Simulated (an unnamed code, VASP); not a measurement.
## Cross-check of HfTi31O64 (Hf_Ti, layer 2) between VASP and the unnamed code

Wanted: the spread between two codes on one cell, functional and k mesh. The cell is taken from a series of runs on this material, whose earlier steps may have relaxed or scaled it; both programs get it as it stands.

Calculated with the unnamed code; plane waves, with VASP 6.6.1 beside it; single point at LDA and single point at PBEsol.

## (1) The starting structure

The cell holds 96 atoms: 31 Ti, 64 O and 1 Hf. Cell: a = 9.818 Å, b = 11.039 Å, c = 22.000 Å, α = 90.0°, β = 90.0°, γ = 90.0°. It derives from TiO2 (TiO2 (Pbcn)), repeated 2×2×1. Vacuum lies along c. Nearest the centre at fractional (0.614, 0.675, 0.551): Hf96 at 0.07 Å, O95 at 2.01 Å, O81 at 2.01 Å, O56 at 2.03 Å, O91 at 2.08 Å, O90 at 2.08 Å, O92 at 2.12 Å, Ti15 at 3.02 Å.

## (2) VASP: single point, LDA

A single point gives forces, pressure and levels at one fixed geometry, so differences don't come from the geometry; what else differs is listed under the comparison.

Lines of VASP's logs that name or quote its potential files are left out.

Input file INCAR:

```
SYSTEM = HfTi31O64
PREC = Accurate
ENCUT = 520
EDIFF = 1E-06
NELM = 120
ISMEAR = -1
SIGMA = 0.01
LREAL = Auto
ALGO = Normal
GGA = PW92
NBANDS = 456
LASPH = .TRUE.
LORBIT = 11
LWAVE = .FALSE.
LCHARG = .FALSE.
ISIF = 2
GGA_COMPAT = .FALSE.
EFERMI = MIDGAP
NCORE = 2
```

Input file POSCAR:

```
HfTi31O64
1.0
    9.8183940000      0.0000000000      0.0000000000
    0.0000000000     11.0392380000      0.0000000000
    0.0000000000      0.0000000000     22.0000000000
Ti O Hf
31 64 1
Direct
    0.1410583000      0.1938120200      0.3478452700
    0.3631716000      0.0767756500      0.4491734700
[... 4 atom lines left out ...]
    0.3656239700      0.3278668200      0.5501154800
[... 2 atom lines left out ...]
    0.3603501600      0.5776154400      0.4486661200
[... 3 atom lines left out ...]
    0.3946490100      0.5550779600      0.6531234900
    0.3585745600      0.8277046100      0.5524367700
[... 4 atom lines left out ...]
    0.6096817800      0.4246961300      0.4459249900
[... 2 atom lines left out ...]
    0.8629174800      0.3272008500      0.5500235000
    0.6445827000      0.4373364300      0.6566631700
    0.6407528100      0.6959822000      0.3480756600
    0.8638563400      0.5741443000      0.4485412800
[... 1 atom line left out ...]
    0.6111199000      0.9253470600      0.4497129100
    0.8947767900      0.5513130800      0.6542648600
    0.8689820900      0.8301315300      0.5507759800
    0.6430740700      0.9484432400      0.6517484500
[... 5 atom lines left out ...]
    0.2872297100      0.4405058100      0.4948510700
    0.4555788500      0.4404174500      0.3971034400
[... 7 atom lines left out ...]
    0.4637693200      0.4381575300      0.6035626200
[... 1 atom line left out ...]
    0.4577684400      0.6841109700      0.3939438500
    0.0385581700      0.5599099600      0.4959155400
[... 3 atom lines left out ...]
    0.2870961100      0.9421990300      0.4966763600
    0.4567490000      0.9421289700      0.4001905100
[... 1 atom line left out ...]
    0.4494361800      0.6952771300      0.6057141100
[... 1 atom line left out ...]
    0.2112101800      0.5664349900      0.6062085600
    0.2891867300      0.6906569400      0.5048818400
    0.2042180700      0.8112127800      0.6007413800
[... 1 atom line left out ...]
    0.4600790100      0.9364255000      0.6051379500
    0.0402355400      0.8105006300      0.5049235500
[... 1 atom line left out ...]
    0.5380471100      0.0618184000      0.4957594600
[... 3 atom lines left out ...]
    0.7852968200      0.4422269700      0.4962953700
[... 4 atom lines left out ...]
    0.7108416300      0.0688262200      0.6045681800
[... 1 atom line left out ...]
    0.7085254100      0.3091589500      0.5997829400
    0.7907459700      0.4449859300      0.7029455300
    0.9613428000      0.4324810300      0.6058177100
    0.5384017500      0.3103307800      0.5026706800
[... 1 atom line left out ...]
    0.5317122400      0.5554242900      0.4923782600
    0.7069837200      0.5598584300      0.3996107100
[... 1 atom line left out ...]
    0.7082052000      0.8172476800      0.3952905000
    0.7881955000      0.9409894800      0.4965590800
[... 2 atom lines left out ...]
    0.9586511500      0.6891488700      0.6010792100
    0.5355774500      0.5367713000      0.7035895500
    0.7146610500      0.5618868300      0.6116558600
    0.7957150000      0.6924359700      0.5031141200
    0.7128156900      0.8131510500      0.6010309700
[... 1 atom line left out ...]
    0.9604961700      0.9360644900      0.6061671800
    0.5332958500      0.8144727000      0.5039683800
    0.6161536300      0.6710949600      0.5525420300
```

Input file KPOINTS:

```
Automatic mesh
0
Gamma
1 1 1
0 0 0
```

Potentials, in the order of the species: Ti_sv, O and Hf_pv (LDA family, release 64).

Command:

```console
> mpirun -np 8 vasp_gam
```

Output:

```text
[banner, memory and clock lines left out]
running    8 mpi-ranks, on    1 nodes
[...]
|                                                                             |
|               ----> ADVICE to this user running VASP <----                  |
|                                                                             |
|     You enforced a specific xc type in the INCAR file but a different       |
|     [... a line on the potential file left out ...]
|     I HOPE YOU KNOW WHAT YOU ARE DOING!                                     |
|                                                                             |

 LDA part: xc-table for (Slater(with rela. corr.)+PW92), standard interpolation
 POSCAR, INCAR and KPOINTS ok, starting setup
[...]
entering main loop
       N       E                     dE             d eps       ncg     rms          rms(c)
DAV:   1     0.133880994884E+05    0.13388E+05   -0.43089E+05   944   0.180E+03
DAV:   2     0.175409601260E+04   -0.11634E+05   -0.11079E+05  1000   0.555E+02
DAV:   3    -0.904768794008E+03   -0.26589E+04   -0.26036E+04  1176   0.246E+02
DAV:   4    -0.116128588564E+04   -0.25652E+03   -0.25594E+03  1320   0.813E+01
[...]
DAV:  30    -0.924356588703E+03   -0.61211E-05   -0.23884E-07   560   0.768E-04    0.386E-04
DAV:  31    -0.924356591054E+03   -0.23504E-05   -0.14371E-07   528   0.574E-04    0.229E-04
DAV:  32    -0.924356591456E+03   -0.40208E-06   -0.51950E-08   504   0.428E-04
   1 F= -.92435659E+03 E0= -.92435659E+03  d E =0.000000E+00
```

Parts of OUTCAR (step 2):

```text
  Total       35.5940811    -11.9977843    -29.7322563     -0.4547014      0.0057463     -0.0628399
  in kB       23.9158673     -8.0613801    -19.9772736     -0.3055165      0.0038610     -0.0422225
  external PRESSURE =      -1.3742621 kB  Pullay stress =       0.0000000 kB

 POSITION                                       TOTAL-FORCE (eV/Angst)
[...]
2.05521      3.49173      8.66560        -0.012534     -0.002087     -0.015765
      2.82013      4.86285     10.88672         0.000042     -0.012942     -0.053903
      4.47305      4.86187      8.73628         0.000588     -0.069589      0.103710
      0.34270      3.26826      6.58499        -0.013890     -0.128384      0.286831
      4.50151      2.14544     13.18470         0.000698     -0.058519     -0.105367
      0.35347      0.55472     15.41508        -0.011810     -0.120171     -0.291362
      2.05912      0.75839     13.31508        -0.008580     -0.005238      0.021828
      2.83561      2.11791     11.07626         0.000286     -0.009013      0.048685
      2.05779      3.42294     13.17352        -0.005844      0.057913     -0.099387
      2.82903      4.95578     15.40404        -0.010873      0.128822     -0.281549
      4.55347      4.83693     13.27838        -0.026734     -0.013129      0.034621
      0.37043      3.43558     11.07638         0.001170      0.019064      0.049248
      4.49455      7.55206      8.66676        -0.007345      0.005975     -0.021402
      0.37858      6.18098     10.91014        -0.004274      0.012792     -0.048663
[...]
-----------------------------------------------------------------------------------
    total drift:                                0.018540      0.022757     -0.043165

  FREE ENERGIE OF THE ION-ELECTRON SYSTEM (eV)
  ---------------------------------------------------
  free  energy   TOTEN  =      -924.3565914560 eV

  energy  without entropy=     -924.3565914560  energy(sigma->0) =     -924.35659146

[... 3 further parts left out ...]
[key lines of the parts left out:]
E-fermi :  -1.6986
```

This run has no spin polarisation, although Ti can carry a moment. Harder data sets than Hf_pv exist (the GW ones), and pressures, volumes and forces can shift noticeably with them.

## (3) the unnamed code: single point, LDA

The unnamed code runs on its PAW soft_1 files.

The same cell, functional (in two slightly different forms), mesh and smearing now go to the unnamed code.

Input file input.yaml:

```yaml
crystal:
  lattice:
    - [9.818394, 0.0, 0.0]
    - [0.0, 11.039238, 0.0]
    - [0.0, 0.0, 22.0]
  atoms:
    - { symbol: Ti, position: [0.1410583, 0.19381202, 0.34784527] }
    - { symbol: Ti, position: [0.3631716, 0.07677565, 0.44917347] }
[... 4 atom lines left out ...]
    - { symbol: Ti, position: [0.36562397, 0.32786682, 0.55011548] }
[... 2 atom lines left out ...]
    - { symbol: O, position: [0.03803216, 0.06116176, 0.4961438] }
[... 3 atom lines left out ...]
    - { symbol: O, position: [0.28722971, 0.44050581, 0.49485107] }
    - { symbol: O, position: [0.45557885, 0.44041745, 0.39710344] }
[... 4 atom lines left out ...]
    - { symbol: O, position: [0.28880578, 0.19185289, 0.50346639] }
[... 2 atom lines left out ...]
    - { symbol: O, position: [0.46376932, 0.43815753, 0.60356262] }
    - { symbol: O, position: [0.03772769, 0.31121562, 0.50347171] }
    - { symbol: Ti, position: [0.14093458, 0.69615851, 0.34794083] }
    - { symbol: Ti, position: [0.36035016, 0.57761544, 0.44866612] }
[... 1 atom line left out ...]
    - { symbol: Ti, position: [0.11393538, 0.9261953, 0.44962217] }
    - { symbol: Ti, position: [0.11181933, 0.67234514, 0.55225423] }
    - { symbol: Ti, position: [0.39464901, 0.55507796, 0.65312349] }
    - { symbol: Ti, position: [0.35857456, 0.82770461, 0.55243677] }
[... 5 atom lines left out ...]
    - { symbol: O, position: [0.2090406, 0.81698131, 0.39530609] }
    - { symbol: O, position: [0.28709611, 0.94219903, 0.49667636] }
[... 7 atom lines left out ...]
    - { symbol: O, position: [0.28663277, 0.9577769, 0.70059223] }
[... 1 atom line left out ...]
    - { symbol: O, position: [0.04023554, 0.81050063, 0.50492355] }
    - { symbol: Ti, position: [0.64184252, 0.19263063, 0.34710724] }
[... 3 atom lines left out ...]
    - { symbol: Ti, position: [0.61390011, 0.17699142, 0.55002946] }
    - { symbol: Ti, position: [0.89273894, 0.05995653, 0.6521973] }
[... 1 atom line left out ...]
    - { symbol: Ti, position: [0.6445827, 0.43733643, 0.65666317] }
[... 1 atom line left out ...]
    - { symbol: O, position: [0.53804711, 0.0618184, 0.49575946] }
    - { symbol: O, position: [0.70766187, 0.05968912, 0.40014718] }
    - { symbol: O, position: [0.78601281, 0.2018883, 0.29920988] }
[... 1 atom line left out ...]
    - { symbol: O, position: [0.78529682, 0.44222697, 0.49629537] }
    - { symbol: O, position: [0.95650187, 0.44045644, 0.39994018] }
[... 1 atom line left out ...]
    - { symbol: O, position: [0.95858593, 0.19265233, 0.59945006] }
[... 3 atom lines left out ...]
    - { symbol: O, position: [0.70852541, 0.30915895, 0.59978294] }
[... 4 atom lines left out ...]
    - { symbol: Ti, position: [0.86385634, 0.5741443, 0.44854128] }
[... 1 atom line left out ...]
    - { symbol: Ti, position: [0.6111199, 0.92534706, 0.44971291] }
    - { symbol: Hf, position: [0.61615363, 0.67109496, 0.55254203] }
    - { symbol: Ti, position: [0.89477679, 0.55131308, 0.65426486] }
    - { symbol: Ti, position: [0.86898209, 0.83013153, 0.55077598] }
[... 1 atom line left out ...]
    - { symbol: O, position: [0.95917218, 0.6835046, 0.3942919] }
    - { symbol: O, position: [0.53171224, 0.55542429, 0.49237826] }
[... 1 atom line left out ...]
    - { symbol: O, position: [0.78435745, 0.70578618, 0.29983269] }
    - { symbol: O, position: [0.7082052, 0.81724768, 0.3952905] }
[... 2 atom lines left out ...]
    - { symbol: O, position: [0.53480423, 0.79843993, 0.29976208] }
    - { symbol: O, position: [0.95865115, 0.68914887, 0.60107921] }
    - { symbol: O, position: [0.53557745, 0.5367713, 0.70358955] }
    - { symbol: O, position: [0.71466105, 0.56188683, 0.61165586] }
    - { symbol: O, position: [0.795715, 0.69243597, 0.50311412] }
[... 1 atom line left out ...]
    - { symbol: O, position: [0.78529787, 0.96000518, 0.70087044] }
    - { symbol: O, position: [0.96049617, 0.93606449, 0.60616718] }
    - { symbol: O, position: [0.53329585, 0.8144727, 0.50396838] }
basis:
  ecutwfc: 420
  xc_grid: 2
hamiltonian:
  xc: lda
  pseudopotentials: { kind: paw, paw: { folder: soft_1 }, xc_functional: pbe }
kpoints:
  mp_grid: { grid: [1, 1, 1] }
scf:
  occupations: { method: fermi_dirac, width: 0.01 }
  max_iter: 100
output:
  forces: true
  eigenvalues: true
  eigenstates: { localisation: true }
  populations: true
checkpoint:
  write: "../layer2_M0.point.lda.run"
  compress: false
  write_wavefunctions: false
  write_every: 100000
```

Command:

```console
> dft run input.yaml --threads 32 --pin off --max-ram 84787MiB --backend cuda --events-out ev --progress --plain --runs-dir out --max-vram 78GiB
```

Output:

```text
Engine: dft, aarch64-unknown-linux-gnu
[...]
Pseudopotential: Ti, paw, valence charge 12, recommended cutoff 420 eV (normal), soft_1/Ti.paw
Pseudopotential: O, paw, valence charge 6, recommended cutoff 420 eV (normal), soft_1/O.paw
Pseudopotential: Hf, paw, valence charge 26, recommended cutoff 420 eV (normal), soft_1/Hf.paw
Functional definition: SPW92
[...]
Crystal: 96 atoms, lattice volume = 2384.527 Å³
Basis set: ecut = 420 eV, 46709 PW (Γ), exchange–correlation on 144×150×300 points (8 copies of the dense FFT grid, shifted against one another)
Bands: 487, of which v1, the nominal top of the filled ones, is band 391 counted from 1 (390 counted from 0)
[...]
Space group: P1 (ITA 1), of the structure as read, at distance tolerance 1.3e-4 Å
[...]
preconditioner: auto → Resta (q_TF=auto, 2.266 Å⁻¹)  ε∞=2.2  [insulator: Δε(μ)=6.189 eV  Ē_g=18.744 eV  σ=0.010 eV  W_gap=1.00  n_scr=470 (ndim 8)  ℏωp=20.4 eV  f_vac=0.520  D(μ)=0.00/eV (n_scr^D=0)   [...]
SCF iter   2: F=—  HF=-127168.252912 eV  |F-HF|=—  |Δ(HF+E_count)|=    6.73e1  Δρ=1.62e-1  dr2=6.88e2  ethr=3.10e-3  ⟨swp⟩=6.0  Hψ=1228  notcnv=0  defer=92
[...]
SCF iter  15: F=—  HF=-127095.208551 eV  |F-HF|=—  |Δ(HF+E_count)|=   1.36e-7  Δρ=2.60e-6  dr2=1.40e-7  ethr=2.31e-10  ⟨swp⟩=2.0  Hψ=609  notcnv=0  defer=92
SCF iter  16: F=-127095.208551 eV  HF=-127095.208551 eV  |F-HF|=2.15e-8  |Δ(HF+E_count)|=   8.75e-9  Δρ=1.40e-6  dr2=3.74e-8  ethr=1.28e-11  ⟨swp⟩=15.0  Hψ=2666  notcnv=0
SCF 1 converged in 16 iterations: F = -127095.208551 eV  dr2 = 3.74e-8
[...]
SCF converged after 16 iterations
[...]
--- Löwdin populations: 96 sites ---
[...]
spilling = 0.003381 (of n_electrons = 782.000000)
[...]
```

Wall time 2.3 s (1 × NVIDIA GB200 (shared by up to 2 runs) with 32 threads of Arm Neoverse V2, shared host); peak memory 1.6 GiB.

In the SCF lines HF is the Harris–Foulkes energy and dr2 the Hartree energy of the density residual, in eV; the loop may stop once dr2 is under the threshold and the program's other checks hold. Hψ counts applications of the Hamiltonian.

## (4) Comparison

Known differences besides the PAW data sets themselves: the data sets differ in valence electrons: 782 a cell in the unnamed code, 766 in VASP; the data sets hold 782 valence electrons in the unnamed code (PAW soft_1 files) and 766 in VASP; the cutoff is 420 eV in the unnamed code and 520 eV in VASP (PREC = Accurate, projectors in real space); the unnamed code makes its cores anew for this functional, VASP keeps those of its LDA data sets. Total energies have different zeros and are not compared.

Compared:

| quantity | unnamed code | VASP | difference |
| --- | --- | --- | --- |
| gap on the k mesh (eV) | 2.423 | 2.395 | +0.028 |

Forces on 10 of the 96 atoms, picked by the larger force of the two programs (eV/Å; atoms numbered as in POSCAR):

```
atom         unnamed x, y, z            VASP x, y, z
 O35    -0.096, 0.173, 0.426    -0.009, 0.127, 0.286
 O41  -0.098, -0.170, -0.429  -0.012, -0.120, -0.291
 O51    -0.094, 0.163, 0.430    -0.010, 0.121, 0.292
 O55   -0.101, -0.171, 0.425   -0.017, -0.124, 0.286
 O57  -0.104, -0.166, -0.430  -0.017, -0.127, -0.297
 O61   -0.104, 0.163, -0.429   -0.016, 0.123, -0.293
 O67    -0.105, 0.169, 0.425    -0.016, 0.124, 0.285
 O71   -0.095, -0.160, 0.431   -0.015, -0.119, 0.292
 O83    -0.099, 0.165, 0.429    -0.011, 0.127, 0.291
 O93   -0.093, 0.160, -0.432   -0.009, 0.114, -0.295
```

The forces differ by 70 meV/Å r.m.s., which is 77.2 % of the r.m.s. force of 0.09 eV/Å (both taken over all components).

[end of part 1 of 2]

[Lines on the potential files, build, host, timing and source positions are cut from VASP's logs without a mark.]

[Logs are printed without paths, hosts, clocks, repeated set-up lines and the standing remarks that a program may print on its own settings, such as how far it seeks lower states.]

[Hosts, paths, dates, database ids (printed as entryN), source tags and the programs' standing remarks are cut or masked in the printed files.]
